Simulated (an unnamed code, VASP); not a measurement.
**SrHfO3 in two plane-wave programs**

One calculation is typed for both programs; each brings its own data sets. How far apart do they land? The cell is taken from a series of runs on this material, whose earlier steps may have relaxed, scaled, displaced or heated it; both programs get it as it stands.

Calculated with the unnamed code; plane waves, with VASP 6.6.1 beside it; B3LYP.

## Step 1: Set-up

Symmetry: Pm-3m, No. 221, cubic system. The conventional cell has a = 4.114 Å, b = 4.114 Å, c = 4.114 Å, α = 90.00°, β = 90.00°, γ = 90.00°. Sr has 12 O at 2.91 Å nearest. Nearest to Hf lie 6 O at 2.06 Å. O has 2 Hf at 2.06 Å and 4 Sr at 2.91 Å nearest. Farther neighbours and most contacts between anions are not listed.

## Step 2: unnamed code: single point, B3LYP

The unnamed code runs on its default PAW (the set named soft_2) files.

With cell and atoms fixed, the geometry can't cause a difference; cores, projectors, grids and the points listed under the comparison can.

input.yaml

```yaml
crystal:
  lattice:
    - [4.1138, 0.0, 0.0]
    - [0.0, 4.1138, 0.0]
    - [0.0, 0.0, 4.1138]
  atoms:
    - { symbol: Sr, position: [0.5, 0.5, 0.5] }
    - { symbol: Hf, position: [0.0, 0.0, 0.0] }
    - { symbol: O, position: [0.5, 0.0, 0.0] }
    - { symbol: O, position: [0.0, 0.5, 0.0] }
    - { symbol: O, position: [0.0, 0.0, 0.5] }
kpoints:
  mp_grid: { grid: [4, 4, 4] }
  band_path:
    path: [[0.0, 0.0, 0.0], [0.0, 0.5, 0.0], [0.5, 0.5, 0.0], [0.5, 0.5, 0.5]]
    npoints: 1
hamiltonian:
  xc: b3lyp
scf:
  occupations: { method: gaussian, width: 0.02 }
  n_extra_bands: 6
output:
  eigenvalues: true
  populations: true
  write_density: true
  write_potential: true
  elf: true
  volumetric_format: npy
```

Started as:

```console
$ dft run input.yaml --threads 8 --pin off --max-ram 16384MiB --backend cpu --events-out ev --progress --plain --runs-dir out
```

Numbers of over 12 decimals in the logs are rounded to 6 here.

The log of the run:

```text
scf.n_extra_bands = 6 over 27 filled bands (N_el = 54.0): the run solves 33 bands
Engine: dft, aarch64-unknown-linux-gnu
Pseudopotentials: kind: paw
Pseudopotential: Sr, paw, valence charge 10, recommended cutoff 420 eV (normal), Sr.paw
Pseudopotential: Hf, paw, valence charge 26, recommended cutoff 420 eV (normal), Hf.paw
Pseudopotential: O, paw, valence charge 6, recommended cutoff 420 eV (normal), O.paw
Functional definition: B3LYP
  parameter a0 = 0.2
  parameter ax = 0.72
  parameter ac = 0.81
  exchange = (1 - a0 - ax)*slater_x + ax*b88_x + a0*exact_x
  correlation = (1 - ac)*vwn_rpa_c + ac*lyp_c
Crystal: 5 atoms, lattice volume = 69.619 Å³
Basis set: ecut = 420 eV, 1357 PW (Γ), exchange–correlation on 60×60×60 points (8 copies of the dense FFT grid, shifted against one another)
Bands: 33, of which v1, the nominal top of the filled ones, is band 27 counted from 1 (26 counted from 0)
Symmetry: 48 space group operations
Space group: Pm-3m (ITA 221), of the structure as read, at distance tolerance 4.1e-5 Å
k-points: 10 of 64
Non-local potential: Sr, projectors of the file, l = 0: 3, l = 1: 2, l = 2: 2
Non-local potential: Hf, projectors of the file, l = 0: 3, l = 1: 2, l = 2: 2, l = 3: 3
Non-local potential: O, projectors of the file, l = 0: 2, l = 1: 2, l = 2: 1
PAW form: soft (Blöchl's): semilocal exchange-correlation on the pseudo side does not see the compensation charge
PAW frozen core: Sr, regenerated for the run's functional, and the local potential with it (the file was generated under x = pbe(κ = 0.804, μ = 0.219515), c = pbe(β = 0.066725))
PAW frozen core: Hf, regenerated for the run's functional, and the local potential with it (the file was generated under x = pbe(κ = 0.804, μ = 0.219515), c = pbe(β = 0.066725))
PAW frozen core: O, regenerated for the run's functional, and the local potential with it (the file was generated under x = pbe(κ = 0.804, μ = 0.219515), c = pbe(β = 0.066725))
PAW one-centre angular grid: Sr, 110 points (default); XC on 64 Gauss nodes
PAW one-centre angular grid: Hf, 590 points (default); XC on 64 Gauss nodes
PAW one-centre angular grid: O, 110 points (default); XC on 64 Gauss nodes
Initial density: superposition of atomic densities (neutral atoms: chi_scale 0, normalization atom), corrected by the library's trained network
Initial wavefunctions: pseudopotential atomic-orbital guess
Functional: x = 0.1 slater + 0.9 b88, c = 0.19 vwn_rpa + 0.81 lyp, warm-up for x = 0.08 slater + 0.72 b88 + 0.2 exact, c = 0.19 vwn_rpa + 0.81 lyp
SCF iter   1: F=—  HF=-21006.556528 eV  |F-HF|=—  |Δ(HF+E_count)|=         —  Δρ=1.64e-2  dr2=1.35e-1  ethr=1.77e-3  ⟨swp⟩=9.1  Hψ=1429  notcnv=0
preconditioner: auto → none  [insulator: Δε(μ)=4.094 eV  Ē_g=17.197 eV  σ=0.020 eV  W_gap=1.00  n_scr=18 (ndim 8)  ℏωp=31.5 eV  f_vac=0.016  D(μ)=0.00/eV (n_scr^D=0)]
SCF iter   2: F=—  HF=-21006.541627 eV  |F-HF|=—  |Δ(HF+E_count)|=   1.49e-2  Δρ=1.10e-2  dr2=7.43e-2  ethr=2.50e-4  ⟨swp⟩=5.4  Hψ=983  notcnv=0
iter 3 solved again at ethr=5.87e-7 eV; its pass at ethr=1.38e-4 eV (dr2=3.17e-4 eV) is discarded
SCF iter   3: F=-21006.522947 eV  HF=-21006.522839 eV  |F-HF|=1.08e-4  |Δ(HF+E_count)|=   1.88e-2  Δρ=1.19e-3  dr2=2.89e-4  ethr=5.87e-7  ⟨swp⟩=5.0  Hψ=1807  notcnv=0  defer=2
SCF 1 stopped early in 3 iterations: F = -21006.522947 eV  dr2 = 2.89e-4
  greatest PAW one-centre occupation: 0.999 electrons in one spin orbital (limit 2), on the Hf atom at site 1 (counted from 0), in its partial waves of l = 3
Initial density: handed on by an earlier stage of this run
Initial wavefunctions: those handed on with the density
Functional: x = 0.08 slater + 0.72 b88 + 0.2 exact, c = 0.19 vwn_rpa + 0.81 lyp
Frozen-core exchange: fock
SCF iter   1: F=—  HF=-21008.001431 eV  |F-HF|=—  |Δ(HF+E_count)|=         —  Δρ=7.51e-3  dr2=5.30e-2  ethr=5.35e-6  ⟨swp⟩=6.4  Hψ=1507  notcnv=0
preconditioner: auto → none  [insulator: Δε(μ)=5.892 eV  Ē_g=20.257 eV  σ=0.020 eV  W_gap=1.00  n_scr=18 (ndim 8)  ℏωp=31.5 eV  f_vac=0.019  D(μ)=0.00/eV (n_scr^D=0)]
SCF iter   2: F=—  HF=-21007.962846 eV  |F-HF|=—  |Δ(HF+E_count)|=   3.86e-2  Δρ=5.73e-3  dr2=1.49e-2  ethr=5.35e-6  ⟨swp⟩=4.9  Hψ=1222  notcnv=0
SCF iter   3: F=—  HF=-21007.959398 eV  |F-HF|=—  |Δ(HF+E_count)|=   3.45e-3  Δρ=1.47e-3  dr2=3.12e-3  ethr=5.35e-6  ⟨swp⟩=4.0  Hψ=1027  notcnv=0
SCF iter   4: F=—  HF=-21007.974951 eV  |F-HF|=—  |Δ(HF+E_count)|=   1.56e-2  Δρ=1.30e-3  dr2=1.38e-3  ethr=2.54e-6  ⟨swp⟩=4.3  Hψ=1041  notcnv=0
SCF iter   5: F=—  HF=-21007.974217 eV  |F-HF|=—  |Δ(HF+E_count)|=   7.34e-4  Δρ=5.21e-4  dr2=1.91e-4  ethr=2.47e-6  ⟨swp⟩=3.0  Hψ=710  notcnv=0
SCF iter   6: F=—  HF=-21007.974047 eV  |F-HF|=—  |Δ(HF+E_count)|=   1.70e-4  Δρ=1.33e-4  dr2=2.25e-5  ethr=2.58e-7  ⟨swp⟩=3.5  Hψ=773  notcnv=0
SCF iter   7: F=-21007.974192 eV  HF=-21007.974199 eV  |F-HF|=7.40e-6  |Δ(HF+E_count)|=   1.52e-4  Δρ=9.68e-5  dr2=5.11e-6  ethr=1.79e-8  ⟨swp⟩=4.9  Hψ=1064  notcnv=0
SCF 2 stopped early in 7 iterations: F = -21007.974192 eV  dr2 = 5.11e-6
  greatest PAW one-centre occupation: 1.001 electrons in one spin orbital (limit 2), on the Hf atom at site 1 (counted from 0), in its partial waves of l = 0
hybrid outer 1: dexx = +1.727e-2 eV, tail = 4.87e-4 eV
Frozen-core exchange: fock
SCF iter   1: F=—  HF=-21007.973956 eV  |F-HF|=—  |Δ(HF+E_count)|=         —  Δρ=6.60e-5  dr2=1.09e-6  ethr=4.51e-6  ⟨swp⟩=2.5  Hψ=665  notcnv=0
preconditioner: auto → none  [insulator: Δε(μ)=5.720 eV  Ē_g=20.109 eV  σ=0.020 eV  W_gap=1.00  n_scr=18 (ndim 8)  ℏωp=31.5 eV  f_vac=0.025  D(μ)=0.00/eV (n_scr^D=0)]
SCF iter   2: F=—  HF=-21007.973960 eV  |F-HF|=—  |Δ(HF+E_count)|=   3.69e-6  Δρ=2.75e-5  dr2=2.27e-7  ethr=1.81e-9  ⟨swp⟩=4.3  Hψ=1050  notcnv=0
SCF iter   3: F=-21007.973960 eV  HF=-21007.973960 eV  |F-HF|=2.18e-9  |Δ(HF+E_count)|=   7.54e-8  Δρ=1.24e-5  dr2=3.83e-8  ethr=3.78e-10  ⟨swp⟩=3.2  Hψ=798  notcnv=0
SCF 3 converged in 3 iterations: F = -21007.973960 eV  dr2 = 3.83e-8
hybrid outer 2: dexx = +1.229e-6 eV, tail = 1.43e-7 eV, Δε = 5.97e-3 eV (about 3.18e-4 eV left of the loop's levels)
NSCF: frozen V_eff on 4 k-points
hybrid SCF converged: 2 outer / 10 inner (+3 warm-up), last move |dexx| = 1.23e-6 eV, tail = 1.43e-7 eV
Stability not checked: this state was not tested for a lower state beside it, because the functional holds exact exchange (a hybrid, or Hartree-Fock), whose exchange loop this test does not read (fock_operator; see scf.lower_state_search)
Free energy (F): -21007.973960 eV
Frozen-core exchange: fock
Harris-Foulkes:  -21007.973960 eV  (|F-HF|=2.18e-9)
Internal energy: -21007.973960 eV  (E = F + TS)
E sigma→0 (E₀):  -21007.973960 eV
Fermi energy:    12.830884 eV
--- Per-component energies (eV) ---
  E_band       = -232.825749
  E_kinetic    = 1195.891897
  E_local      = -8255.539015  (includes V_loc(G=0)·N_el)
  E_nonlocal   = -906.339869
  E_hartree    = 3637.477538
  E_xc         = -569.141424
  E_vxc        = -578.816312  (∫ρ·V_xc dr)
  E_exx        = -176.128142  (= α·E_x^exact, valence–valence)
  E_paw        = -10071.179456  (= ΣΔE_a)
  E_vpaw       = 1389.270191  (= ΣTr[D̂ρ^β])
  E_aug_tail   = 0.007612  (compensation charges beyond the density's cutoff)
  E_ewald      = -5863.927668
  E_core_change = 0.904567  (= ΣΔE_core)
  E_smearing   = -0.000000  (= −TS)
  E_closure    = 0.000000  (closes the sum)
  Σ components = -21007.973960   (vs F -21007.973960, Δ=-3.64e-12)
--- Band table (eV; the first three rows and the last of 10) ---
  k-point 0: bands = [... 23 lower, 8.9523, 9.7064, 9.7064, 9.7064, 15.6912, 15.6912, 15.6912, 16.6536, ... 2 higher]
  k-point 1: bands = [... 23 lower, 8.4403, 8.6093, 9.5637, 9.5637, 15.9495, 17.0157, 17.0157, 17.6381, ... 2 higher]
  k-point 2: bands = [... 23 lower, 7.8506, 8.3059, 9.4854, 9.4854, 16.2838, 18.5140, 18.6549, 18.6549, ... 2 higher]
  k-point 9: bands = [... 23 lower, 6.3353, 9.9706, 9.9706, 9.9706, 18.2105, 18.2105, 18.2105, 20.3976, ... 2 higher]
--- Löwdin populations: 5 sites ---
  site symbol       q [e]
     0     Sr      8.2264
     1     Hf     24.7129
     2      O      6.9192
     3      O      6.9192
     4      O      6.9192
  spilling = 0.005616 (of n_electrons = 54.000000)
```

Run time: 12 s. Hardware: 8 threads of Arm Neoverse V1, shared host; peak memory 1.3 GiB.

## Step 3: VASP: single point, B3LYP

The same cell, functional (in two slightly different forms), mesh and smearing now go to VASP, with its own data sets.

Lines of VASP's logs that name or quote its potential files are left out.

The run reads the wave functions of an earlier VASP run, which isn't shown here.

INCAR

```
SYSTEM = SrHfO3
PREC = Accurate
ENCUT = 520
EDIFF = 1E-06
NELM = 100
ISMEAR = 0
SIGMA = 0.02
LREAL = .FALSE.
ALGO = Normal
LHFCALC = .TRUE.
AEXX = 0.2
GGA = B3
AGGAX = 0.72
AGGAC = 0.81
ALDAC = 0.19
LASPH = .TRUE.
NBANDS = 25
PRECFOCK = Fast
LORBIT = 11
LWAVE = .FALSE.
LCHARG = .FALSE.
KPAR = 8
ISIF = 2
```

POSCAR

```
SrHfO3
1.0
    4.1138000000      0.0000000000      0.0000000000
    0.0000000000      4.1138000000      0.0000000000
    0.0000000000      0.0000000000      4.1138000000
Sr Hf O
1 1 3
Direct
    0.5000000000      0.5000000000      0.5000000000
    0.0000000000      0.0000000000      0.0000000000
    0.5000000000      0.0000000000      0.0000000000
    0.0000000000      0.5000000000      0.0000000000
    0.0000000000      0.0000000000      0.5000000000
```

KPOINTS

```
Automatic mesh
0
Gamma
4 4 4
0 0 0
```

Potentials, in the order of the species: Sr_sv, Hf_pv and O (PBE family, release 64).

Started as:

```console
$ mpirun -np 8 vasp_std
```

The log of the run:

```text
[banner, memory and clock lines left out]
running    8 mpi-ranks, on    1 nodes
 distrk:  each k-point on    1 cores,    8 groups
 distr:  one band on    1 cores,    1 groups

 POSCAR found type information on POSCAR SrHfO
 POSCAR found :  3 types and       5 ions
|                                                                             |
|           W    W    AA    RRRRR   N    N  II  N    N   GGGG   !!!           |
|           W    W   A  A   R    R  NN   N  II  NN   N  G    G  !!!           |
|           W    W  A    A  R    R  N N  N  II  N N  N  G       !!!           |
|           W WW W  AAAAAA  RRRRR   N  N N  II  N  N N  G  GGG   !            |
|           WW  WW  A    A  R   R   N   NN  II  N   NN  G    G                |
|           W    W  A    A  R    R  N    N  II  N    N   GGGG   !!!           |
|                                                                             |
|     For optimal performance we recommend to set                             |
|       NCORE = 2 up to number-of-cores-per-socket                            |
|     NCORE specifies how many cores store one orbital (NPAR=cpu/NCORE).      |
|     This setting can greatly improve the performance of VASP for DFT.       |
|     The default, NCORE=1 might be grossly inefficient on modern             |
|     multi-core architectures or massively parallel machines. Do your        |
|     Unfortunately you need to use the default for GW and RPA                |
|     calculations (for HF NCORE is supported but not extensively tested      |
|     yet).                                                                   |
|                                                                             |

|                                                                             |
|               ----> ADVICE to this user running VASP <----                  |
|                                                                             |
|     You enforced a specific xc type in the INCAR file but a different       |
|     [... a line on the potential file left out ...]
|     I HOPE YOU KNOW WHAT YOU ARE DOING!                                     |
|                                                                             |

 LDA part: xc-table for (Slater(with rela. corr.)+VWN3), standard interpolation
 found WAVECAR, reading the header
 POSCAR, INCAR and KPOINTS ok, starting setup
 FFT: planning ... GRIDC
 FFT: planning ... GRID_SOFT
 FFT: planning ... GRID
 reading WAVECAR
 the WAVECAR file was read successfully
 initial charge from wavefunction
 entering main loop
       N       E                     dE             d eps       ncg     rms          rms(c)
DAV:   1    -0.506377066759E+02   -0.50638E+02   -0.11504E+00   508   0.783E+00    0.351E+00
DAV:   2    -0.505711598340E+02    0.66547E-01   -0.18309E-01   548   0.316E+00    0.162E+00
DAV:   3    -0.505718295785E+02   -0.66974E-03   -0.79061E-02   590   0.163E+00    0.122E+00
DAV:   4    -0.505719367610E+02   -0.10718E-03   -0.35180E-03   630   0.447E-01    0.845E-01
DAV:   5    -0.505715708399E+02    0.36592E-03   -0.22085E-03   530   0.283E-01    0.389E-01
DAV:   6    -0.505715985963E+02   -0.27756E-04   -0.10989E-04   754   0.787E-02    0.209E-01
DAV:   7    -0.505715803893E+02    0.18207E-04   -0.48260E-05   700   0.468E-02    0.147E-01
DAV:   8    -0.505715812865E+02   -0.89713E-06   -0.14569E-05   700   0.225E-02    0.979E-02
DAV:   9    -0.505715814016E+02   -0.11511E-06   -0.18678E-06   506   0.112E-02
   1 F= -.50571581E+02 E0= -.50571581E+02  d E =-.169324E-12
```

Hardware: 8 MPI ranks of AMD EPYC 7R43 (Zen 3), shared host.

From OUTCAR (step 3):

```text
ion  position               nearest neighbor table
   1  0.500  0.500  0.500-   3 2.91   4 2.91   5 2.91   3 2.91   4 2.91   3 2.91   5 2.91   3 2.91
                             4 2.91   5 2.91   4 2.91   5 2.91   2 3.56   2 3.56   2 3.56   2 3.56
   2  0.000  0.000  0.000-   3 2.06   4 2.06   5 2.06   5 2.06   4 2.06   3 2.06   1 3.56   1 3.56
                             1 3.56   1 3.56   1 3.56   1 3.56   1 3.56   1 3.56
   3  0.500  0.000  0.000-   2 2.06   2 2.06   1 2.91   1 2.91   1 2.91   1 2.91
   4  0.000  0.500  0.000-   2 2.06   2 2.06   1 2.91   1 2.91   1 2.91   1 2.91
   5  0.000  0.000  0.500-   2 2.06   2 2.06   1 2.91   1 2.91   1 2.91   1 2.91

  LATTYP: Found a simple cubic cell.
 ALAT       =     4.1138000000

 Subroutine GETGRP returns: Found 48 space group operations
 (whereof 48 operations were pure point group operations)

The static configuration has the point symmetry O_h .

 Found     10 irreducible k-points:

   k-points           NKPTS =     10   k-points in BZ     NKDIM =     64   number of bands    NBANDS=     25

   dimension x,y,z NGX =    32 NGY =   32 NGZ =   32
   dimension x,y,z NGXF=    64 NGYF=   64 NGZF=   64

   ENCUT  =  520.0 eV  38.22 Ry    6.18 a.u.   7.65  7.65  7.65*2*pi/ulx,y,z

   NELECT =      38.0000    total number of electrons

 k-points in reciprocal lattice and weights: Automatic mesh
   0.00000000  0.00000000  0.00000000       0.016
   0.25000000  0.00000000  0.00000000       0.094
   0.50000000  0.00000000  0.00000000       0.047
   0.25000000  0.25000000  0.00000000       0.188
   0.50000000  0.25000000  0.00000000       0.188
   0.50000000  0.50000000  0.00000000       0.047
   0.25000000  0.25000000  0.25000000       0.125
   0.50000000  0.25000000  0.25000000       0.188
   0.50000000  0.50000000  0.25000000       0.094
   0.50000000  0.50000000  0.50000000       0.016

  exchange ACFDT corr.  =         0.00000000  see jH, gK, PRB 81, 115126

 average (electrostatic) potential at core
       1 -33.3160       2 -34.0985       3 -65.2892       4 -65.2892       5 -65.2892

 E-fermi :   1.5269

 k-point     1 :       0.0000    0.0000    0.0000
  band No.  band energies     occupation
    ...
     15       0.3779      2.00000
     16       0.3779      2.00000
     17       1.0751      2.00000
     18       1.0751      2.00000
     19       1.0751      2.00000
     20       7.0716      0.00000
     21       7.0716      0.00000
     22       7.0716      0.00000
     23       8.1394      0.00000
     24       8.4158      0.00000
    ...

 k-point     2 :       0.2500    0.0000    0.0000
  band No.  band energies     occupation
    ...
     15      -0.1305      2.00000
     16      -0.1305      2.00000
     17       0.0304      2.00000
     18       0.9360      2.00000
     19       0.9360      2.00000
     20       7.3286      0.00000
     21       8.3987      0.00000
     22       8.3987      0.00000
     23       9.0893      0.00000
     24       9.2300      0.00000
    ...

 k-point     3 :       0.5000    0.0000    0.0000
  band No.  band energies     occupation
    ...
     15      -0.7154      2.00000
     16      -0.7154      2.00000
     17      -0.2762      2.00000
     18       0.8596      2.00000
     19       0.8596      2.00000
     20       7.6599      0.00000
     21       9.9556      0.00000
     22      10.0327      0.00000
     23      10.0327      0.00000
     24      10.0865      0.00000
    ...

  Total        1.2796846      1.2796846      1.2796846      0.0000000     -0.0000000     -0.0000000
  in kB       29.4499121     29.4499121     29.4499121      0.0000000     -0.0000000     -0.0000000
  external PRESSURE =      29.4499121 kB  Pullay stress =       0.0000000 kB

  energy-cutoff  :      520.00
  volume of cell :       69.62
      direct lattice vectors                 reciprocal lattice vectors
     4.113800000  0.000000000  0.000000000     0.243084253  0.000000000  0.000000000
     0.000000000  4.113800000  0.000000000     0.000000000  0.243084253  0.000000000
     0.000000000  0.000000000  4.113800000     0.000000000  0.000000000  0.243084253

 POSITION                                       TOTAL-FORCE (eV/Angst)
 -----------------------------------------------------------------------------------
      2.05690      2.05690      2.05690         0.000000      0.000000      0.000000
      0.00000      0.00000      0.00000         0.000000      0.000000      0.000000
      2.05690      0.00000      0.00000         0.000000      0.000000      0.000000
      0.00000      2.05690      0.00000         0.000000      0.000000      0.000000
      0.00000      0.00000      2.05690         0.000000      0.000000      0.000000
 -----------------------------------------------------------------------------------
    total drift:                               -0.000000     -0.000000      0.000000

  FREE ENERGIE OF THE ION-ELECTRON SYSTEM (eV)
  ---------------------------------------------------
  free  energy   TOTEN  =       -50.5715814016 eV

  energy  without entropy=      -50.5715814016  energy(sigma->0) =      -50.57158140

 total charge
# of ion       s       p       d       tot
------------------------------------------
    1        1.991   5.818   0.139   7.948
    2        0.348   6.805   1.499   8.652
    3        1.555   3.553   0.000   5.108
    4        1.555   3.553   0.000   5.108
    5        1.555   3.553   0.000   5.108
--------------------------------------------------
tot          7.004  23.282   1.638  31.924

[... 3 further parts left out ...]
```

The run ends at a pressure of 2.94 GPa.

## Step 4: Side by side

Known differences besides the potentials themselves: exact exchange at q = 0 is treated differently, which shows on coarse meshes; VASP keeps PBE cores, the unnamed code makes them for the functional; the data sets hold 54 valence electrons in the unnamed code (on its default PAW (the set named soft_2) files) and 38 in VASP; the cutoff is 420 eV in the unnamed code and 520 eV in VASP; VASP's log shows a relativistic correction to its local exchange, the unnamed code's none; VASP takes a coarser grid for exact exchange (PRECFOCK = Fast). Total energies have different zeros and are not compared.

Compared:

| quantity | unnamed code | VASP | difference |
| --- | --- | --- | --- |
| gap on the k mesh (eV) | 5.721 | 5.638 | +0.082 |

A gap on the mesh is an upper bound, since the band edges may lie between its points; neither run holds spin-orbit coupling, which can move the band edges of a compound of Hf.

## Step 5: Summary of results

| Quantity | Value |
| --- | --- |
| difference in gap on the k mesh (single point, B3LYP) | 0.082 eV |

What this shows: The difference in gap on the k mesh is 0.082 eV (single point, B3LYP), at about the 0.08 eV picked in this series as the mark of a large difference. The data sets hold unlike numbers of valence electrons (54 in the unnamed code and 38 in VASP), so part of the differences may come from the potentials. What causes the difference of the single point, B3LYP pair stays open here. Such differences can come from data sets, numerical settings and the points named under the comparisons, not from the functional's error against experiment.

[Lines on the potential files, build, host, timing and source positions are cut from VASP's logs without a mark.]

[Logs are printed without paths, hosts, clocks, repeated set-up lines and the standing remarks that a program may print on its own settings, such as how far it seeks lower states.]

[Hosts, paths, dates, database ids (printed as entryN), source tags and the programs' standing remarks are cut or masked in the printed files.]

[VASP runs that did not converge can be left out without a line of their own.]
